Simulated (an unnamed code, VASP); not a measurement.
## ZrO2: VASP beside the unnamed code

Aim: how closely do two programs agree when they are given the same cell, functional and k mesh? The structure shown comes from an earlier run, which isn't shown and may have moved the atoms alone.

Calculated with the unnamed code; plane waves, with VASP 6.6.1 beside it; LDA.

## 1. Set-up

It takes space group P2_1/c (No. 14, monoclinic). The conventional cell has a = 5.090 Å, b = 5.174 Å, c = 5.256 Å, α = 90.00°, β = 99.66°, γ = 90.00°. Zr has 7 O at 2.04 to 2.23 Å nearest. O has 4 Zr at 2.13 to 2.23 Å nearest. O has 3 Zr at 2.04 to 2.14 Å nearest. Farther neighbours and most contacts between anions are not listed.

## 2. The unnamed code: elastic constants, LDA

The unnamed code runs on its default PAW (the set named soft_2) files.

Elastic constants are differences of stresses under small strains, so they test the stress and the mesh.

input.yaml

```yaml
crystal:
  lattice:
    - [5.0897499924, 0.0, -0.0216741353]
    - [0.0, 5.1738925813, 0.0]
    - [-0.8601776483, 0.0, 5.1854529582]
  atoms:
    - { symbol: Zr, position: [0.2776975468, 0.0430967496, 0.2091518145] }
    - { symbol: Zr, position: [0.7223024532, 0.5430967496, 0.2908481855] }
    - { symbol: Zr, position: [0.7223024532, 0.9569032504, 0.7908481855] }
    - { symbol: Zr, position: [0.2776975468, 0.4569032504, 0.7091518145] }
    - { symbol: O, position: [0.4478100733, 0.7577440927, 0.4807192758] }
    - { symbol: O, position: [0.5521899267, 0.2577440927, 0.0192807242] }
    - { symbol: O, position: [0.5521899267, 0.2422559073, 0.5192807242] }
    - { symbol: O, position: [0.4478100733, 0.7422559073, 0.9807192758] }
    - { symbol: O, position: [0.0705867654, 0.337559622, 0.3405602903] }
    - { symbol: O, position: [0.9294132346, 0.837559622, 0.1594397097] }
    - { symbol: O, position: [0.9294132346, 0.662440378, 0.6594397097] }
    - { symbol: O, position: [0.0705867654, 0.162440378, 0.8405602903] }
kpoints:
  mp_grid: { grid: [2, 2, 2] }
hamiltonian:
  xc: lda
scf:
  occupations: { method: gaussian, width: 0.02 }
output:
  forces: true
  stress: true
  eigenvalues: true
elastic:
  mode: relaxed_ion
  stencil: two_point
```

Started as:

```bash
dft run input.yaml --threads 8 --pin off --max-ram 16384MiB --backend cpu --events-out ev --progress --plain --runs-dir out
```

Numbers of over 12 decimals in the logs are rounded to 6 here.

The program printed:

```text
Engine: dft, aarch64-unknown-linux-gnu
Pseudopotentials: kind: paw
Pseudopotential: Zr, paw, valence charge 12, recommended cutoff 420 eV (normal), Zr.paw
Pseudopotential: O, paw, valence charge 6, recommended cutoff 420 eV (normal), O.paw
Functional definition: SPW92
  exchange = slater_x
  correlation = pw_c
Crystal: 12 atoms, lattice volume = 136.456 Å³
Basis set: ecut = 420 eV, 2681 PW (Γ)
Bands: 60, of which v1, the nominal top of the filled ones, is band 48 counted from 1 (47 counted from 0)
Symmetry: 4 space group operations
Space group: P21/c (ITA 14), of the structure as read, at distance tolerance 5.1e-5 Å
k-points: 8
Non-local potential: Zr, projectors of the file, l = 0: 3, l = 1: 2, l = 2: 2, l = 3: 2
Non-local potential: O, projectors of the file, l = 0: 2, l = 1: 2, l = 2: 1
PAW form: soft (Blöchl's): semilocal exchange-correlation on the pseudo side does not see the compensation charge
PAW frozen core: Zr, regenerated for the run's functional, and the local potential with it (the file was generated under x = pbe(κ = 0.804, μ = 0.219515), c = pbe(β = 0.066725))
PAW frozen core: O, regenerated for the run's functional, and the local potential with it (the file was generated under x = pbe(κ = 0.804, μ = 0.219515), c = pbe(β = 0.066725))
PAW one-centre angular grid: Zr, 590 points (default); XC on 64 Gauss nodes
PAW one-centre angular grid: O, 110 points (default); XC on 64 Gauss nodes
Initial density: superposition of atomic densities (neutral atoms: chi_scale 0, normalization atom), corrected by the library's trained network
Initial wavefunctions: pseudopotential atomic-orbital guess
Functional: x = slater, c = lda
SCF iter   1: F=—  HF=-20774.652071 eV  |F-HF|=—  |Δ(HF+E_count)|=         —  Δρ=1.91e-2  dr2=4.40e-1  ethr=1.77e-3  ⟨swp⟩=5.5  Hψ=1799  notcnv=0  defer=4
preconditioner: auto → Resta (q_TF=auto, 2.573 Å⁻¹)  ε∞=4.2  [insulator: Δε(μ)=3.377 eV  Ē_g=16.657 eV  σ=0.020 eV  W_gap=1.00  n_scr=34 (ndim 8)  ℏωp=29.8 eV  f_vac=0.024  D(μ)=0.00/eV (n_scr^D=0)  ε∞_Penn≈4.2]
SCF iter   2: F=—  HF=-20774.551584 eV  |F-HF|=—  |Δ(HF+E_count)|=   1.00e-1  Δρ=6.08e-3  dr2=2.23e-2  ethr=4.58e-4  ⟨swp⟩=2.0  Hψ=815  notcnv=0  defer=49
SCF iter   3: F=—  HF=-20774.546278 eV  |F-HF|=—  |Δ(HF+E_count)|=   5.31e-3  Δρ=2.61e-3  dr2=4.84e-3  ethr=2.33e-5  ⟨swp⟩=2.0  Hψ=702  notcnv=0  defer=49
SCF iter   4: F=—  HF=-20774.545102 eV  |F-HF|=—  |Δ(HF+E_count)|=   1.18e-3  Δρ=5.60e-4  dr2=4.05e-4  ethr=5.04e-6  ⟨swp⟩=2.6  Hψ=673  notcnv=0  defer=49
SCF iter   5: F=—  HF=-20774.545031 eV  |F-HF|=—  |Δ(HF+E_count)|=   7.15e-5  Δρ=1.81e-4  dr2=4.45e-5  ethr=4.21e-7  ⟨swp⟩=2.0  Hψ=650  notcnv=0  defer=49
SCF iter   6: F=—  HF=-20774.545032 eV  |F-HF|=—  |Δ(HF+E_count)|=   1.65e-6  Δρ=4.07e-5  dr2=2.62e-6  ethr=4.64e-8  ⟨swp⟩=2.0  Hψ=643  notcnv=0  defer=49
SCF iter   7: F=—  HF=-20774.545029 eV  |F-HF|=—  |Δ(HF+E_count)|=   3.64e-6  Δρ=7.62e-6  dr2=9.46e-8  ethr=2.73e-9  ⟨swp⟩=2.2  Hψ=617  notcnv=0  defer=49
SCF iter   8: F=—  HF=-20774.545029 eV  |F-HF|=—  |Δ(HF+E_count)|=   1.84e-8  Δρ=1.59e-6  dr2=3.36e-9  ethr=9.85e-11  ⟨swp⟩=2.1  Hψ=683  notcnv=0  defer=49
SCF iter   9: F=—  HF=-20774.545029 eV  |F-HF|=—  |Δ(HF+E_count)|=  3.31e-10  Δρ=2.19e-7  dr2=6.04e-11  ethr=3.50e-12  ⟨swp⟩=2.0  Hψ=603  notcnv=0  defer=49
SCF iter  10: F=—  HF=-20774.545029 eV  |F-HF|=—  |Δ(HF+E_count)|=  1.46e-11  Δρ=5.14e-8  dr2=3.25e-12  ethr=6.29e-14 (applied; sched 1.00e-12)  ⟨swp⟩=2.0  Hψ=801  notcnv=0  defer=49
SCF iter  11: F=—  HF=-20774.545029 eV  |F-HF|=—  |Δ(HF+E_count)|=    0.00e0  Δρ=2.33e-8  dr2=6.41e-13  ethr=3.38e-15 (applied; sched 1.00e-12)  ⟨swp⟩=2.0  Hψ=780  notcnv=0  defer=49
SCF iter  12: F=-20774.545029 eV  HF=-20774.545029 eV  |F-HF|=0.00e0  |Δ(HF+E_count)|=  3.64e-12  Δρ=4.03e-9  dr2=1.91e-14  ethr=1.00e-12  ⟨swp⟩=9.0  Hψ=2030  notcnv=0
SCF 1 converged in 12 iterations: F = -20774.545029 eV  dr2 = 1.91e-14
  greatest PAW one-centre occupation: 0.997 electrons in one spin orbital (limit 2), on the Zr atom at site 3 (counted from 0), in its partial waves of l = 0
relax step   1: F+E_penalty+E_count = -20774.54502870 eV  Δ(F+E_penalty+E_count) = +0.000e0 eV  max|allowed force component| = 1.830e-3 eV/Å  Δτ_max = 0.0000 Å  (12 SCF iters, accepted)
Initial density: handed on by an earlier stage of this run
Initial wavefunctions: pseudopotential atomic-orbital guess (no wavefunctions were taken with the density)
iter 1 solved again at ethr=2.34e-7 eV; its pass at ethr=3.10e-3 eV (dr2=2.24e-4 eV) is discarded
SCF iter   1: F=—  HF=-20774.545132 eV  |F-HF|=—  |Δ(HF+E_count)|=         —  Δρ=4.67e-4  dr2=2.08e-4  ethr=2.34e-7  ⟨swp⟩=3.6  Hψ=3205  notcnv=0
preconditioner: auto → Resta (q_TF=auto, 2.573 Å⁻¹)  ε∞=4.2  [insulator: Δε(μ)=3.586 eV  Ē_g=16.764 eV  σ=0.020 eV  W_gap=1.00  n_scr=34 (ndim 8)  ℏωp=29.8 eV  f_vac=0.019  D(μ)=0.00/eV (n_scr^D=0)  ε∞_Penn≈4.2]
[...]
Fermi energy:    12.405016 eV
--- Per-component energies (eV) ---
  E_band       = -344.456536
  E_kinetic    = 2750.210477
  E_local      = -4999.879423  (includes V_loc(G=0)·N_el)
  E_nonlocal   = 718.360429
  E_hartree    = 1666.135863
  E_xc         = -1232.782129
  E_vxc        = -1522.398614  (∫ρ·V_xc dr)
  E_paw        = -12570.040901  (= ΣΔE_a)
  E_vpaw       = -623.041428  (= ΣTr[D̂ρ^β])
[...]
atom   4  Zr     0.00002195     0.00000958     0.00000620
  atom   5  O      0.00000166     0.00000028     0.00000071
  atom   6  O     -0.00000166     0.00000028    -0.00000071
  atom   7  O     -0.00000166    -0.00000028    -0.00000071
  atom   8  O      0.00000166    -0.00000028     0.00000071
  atom   9  O     -0.00000288     0.00000090     0.00000072
  atom  10  O      0.00000288     0.00000090    -0.00000072
  atom  11  O      0.00000288    -0.00000090    -0.00000072
  atom  12  O     -0.00000288    -0.00000090     0.00000072
  max |Σ_I F_I| component: 2.12e-22 eV/Å
--- Stress (GPa, compression-positive) ---
       -0.021721       0.000000       0.008961
        0.000000      -0.005899      -0.000000
        0.008961      -0.000000      -0.045060
  P = ⅓ Tr σ = -0.0242 GPa (-0.242 kbar)
--- Band table (eV; the first three rows and the last of 8) ---
  k-point 0: bands = [... 44 lower, 9.9329, 10.1229, 10.4423, 10.6115, 14.5987, 15.0625, 15.3332, 15.6074, ... 8 higher]
  k-point 1: bands = [... 44 lower, 9.8449, 9.8449, 10.1556, 10.1556, 14.8623, 14.8623, 15.2144, 15.2144, ... 8 higher]
  k-point 2: bands = [... 44 lower, 9.7432, 9.7432, 10.1940, 10.1940, 15.1362, 15.1362, 15.6057, 15.6057, ... 8 higher]
  k-point 7: bands = [... 44 lower, 9.5597, 9.5597, 9.9475, 9.9475, 14.7040, 14.7040, 15.2958, 15.2958, ... 8 higher]
--- Elastic constants: 6 strain directions × 2 members + reference (group order 4) ---
  dense FFT box of the reference and of every strained cell: 36×36×36
  strains applied: 11, 22, 33, 23, 13, 12; error gains: componentwise 1.00 (the most a stress slope's error grows in a printed constant), spectral 1.00 (1 for all six strains in a standard setting)
  reference relaxed by the batch: 7 steps; max|allowed force component| 1.83e-3 eV/Å at the deck's positions, 2.19e-5 at the last accepted step, 2.20e-5 by the solve of record
  largest displacement 1.2e-3 Å; the constants are those of the deck's cell at these positions:
  atoms:
    - { symbol: Zr, position: [0.277701, 0.043073, 0.209165] }
    - { symbol: Zr, position: [0.722299, 0.543073, 0.290835] }
    - { symbol: Zr, position: [0.722299, 0.956927, 0.790835] }
    - { symbol: Zr, position: [0.277701, 0.456927, 0.709165] }
    - { symbol: O, position: [0.447773, 0.757755, 0.480735] }
    - { symbol: O, position: [0.552227, 0.257755, 0.019265] }
    - { symbol: O, position: [0.552227, 0.242245, 0.519265] }
    - { symbol: O, position: [0.447773, 0.742245, 0.980735] }
    - { symbol: O, position: [0.070678, 0.337714, 0.340441] }
    - { symbol: O, position: [0.929322, 0.837714, 0.159559] }
    - { symbol: O, position: [0.929322, 0.662286, 0.659559] }
    - { symbol: O, position: [0.070678, 0.162286, 0.840441] }
  C = ∂σ_k/∂η_j (tension-positive GPa; Voigt order 11 22 33 23 13 12):
       319.948    182.991     96.762     -0.000     49.659     -0.000
       182.592    422.583    164.512     -0.000     -7.329     -0.000
        96.625    164.452    258.424     -0.000     19.293     -0.000
         0.000      0.000      0.000     94.417      0.000    -10.122
        50.320     -7.087     19.693      0.000     89.959      0.000
         0.000     -0.000      0.000    -10.004     -0.000    139.934
  reference stress σ⁰ (GPa):      0.022      0.006      0.045      0.000     -0.009     -0.000
  C* (energy form; C + prestress term) asymmetry max|C*_kj − C*_jk| = 6.525e-1 GPa — a small one proves nothing (zero by symmetry where the batch's group is 432, −43m or m−3m); a large one is finite-difference/SCF noise where every solve meets its electron count
  moduli (Voigt/Reuss/Hill, GPa): K = 209.88/178.52/194.20   G = 101.99/90.19/96.09   E = 247.46   ν = 0.288
  mechanically stable: yes (min eigenvalue of sym C = 68.34 GPa)
  strain η (Voigt 11):  stress-route row diagonal C_11 = 319.95 GPa, energy-path curvature d²(F+E_count+ΔE)/dδ²/Ω₀ = 316.56 GPa
         δ    σ_11 (GPa)             F (eV)   n_scf  n_hpsi   n_pw
    -2.000e-3      -0.6169      -20774.5445579       2    3361   2681   relax 7 steps, max|allowed force component| 2.23e-5 eV/Å
     2.000e-3       0.6629      -20774.5445944       2    3350   2690   relax 6 steps, max|allowed force component| 3.63e-5 eV/Å
  strain η (Voigt 22):  stress-route row diagonal C_22 = 422.58 GPa, energy-path curvature d²(F+E_count+ΔE)/dδ²/Ω₀ = 431.15 GPa
         δ    σ_22 (GPa)             F (eV)   n_scf  n_hpsi   n_pw
    -2.000e-3      -0.8439      -20774.5435386       2    3382   2678   relax 5 steps, max|allowed force component| 4.09e-5 eV/Å
     2.000e-3       0.8464      -20774.5444014       2    3377   2694   relax 4 steps, max|allowed force component| 4.35e-5 eV/Å
  strain η (Voigt 33):  stress-route row diagonal C_33 = 258.42 GPa, energy-path curvature d²(F+E_count+ΔE)/dδ²/Ω₀ = 262.50 GPa
         δ    σ_33 (GPa)             F (eV)   n_scf  n_hpsi   n_pw
    -2.000e-3      -0.4667      -20774.5449056       2    3375   2678   relax 7 steps, max|allowed force component| 8.12e-6 eV/Å
     2.000e-3       0.5670      -20774.5450581       2    3364   2694   relax 8 steps, max|allowed force component| 1.53e-5 eV/Å
  strain η (Voigt 23):  stress-route row diagonal C_44 = 94.42 GPa, energy-path curvature d²(F+E_count+ΔE)/dδ²/Ω₀ = 95.84 GPa
         δ    σ_23 (GPa)             F (eV)   n_scf  n_hpsi   n_pw
    -2.000e-3      -0.1888      -20774.5451012       2    3346   2684   relax 6 steps, max|allowed force component| 2.48e-5 eV/Å
     2.000e-3       0.1888      -20774.5451012       2    3352   2684   relax 6 steps, max|allowed force component| 3.01e-5 eV/Å
  strain η (Voigt 13):  stress-route row diagonal C_55 = 89.96 GPa, energy-path curvature d²(F+E_count+ΔE)/dδ²/Ω₀ = 93.07 GPa
         δ    σ_13 (GPa)             F (eV)   n_scf  n_hpsi   n_pw
    -2.000e-3      -0.1897      -20774.5448001       2    3404   2686   relax 7 steps, max|allowed force component| 1.36e-5 eV/Å
     2.000e-3       0.1702      -20774.5453471       2    3363   2682   relax 7 steps, max|allowed force component| 3.57e-6 eV/Å
  strain η (Voigt 12):  stress-route row diagonal C_66 = 139.93 GPa, energy-path curvature d²(F+E_count+ΔE)/dδ²/Ω₀ = 142.36 GPa
         δ    σ_12 (GPa)             F (eV)   n_scf  n_hpsi   n_pw
    -2.000e-3      -0.2799      -20774.5449401       2    3345   2682   relax 6 steps, max|allowed force component| 2.69e-5 eV/Å
     2.000e-3       0.2799      -20774.5449401       2    3348   2682   relax 5 steps, max|allowed force component| 4.58e-5 eV/Å
```

Elapsed: 43 s, on 8 threads of Arm Neoverse V2, shared host; peak memory 0.58 GiB.

In the SCF lines HF is the Harris–Foulkes energy and dr2 the Hartree energy of the density residual, in eV; the loop may stop once dr2 is under the threshold and the program's other checks hold. Hψ counts applications of the Hamiltonian.

(Part 1 of 2 ends here.)

[Lines on the potential files, build, host, timing and source positions are cut from VASP's logs without a mark.]

[Logs are printed without paths, hosts, clocks, repeated set-up lines and the standing remarks that a program may print on its own settings, such as how far it seeks lower states.]

[Hosts, paths, dates, database ids (printed as entryN), source tags and the programs' standing remarks are cut or masked in the printed files.]

[VASP runs that did not converge can be left out without a line of their own.]
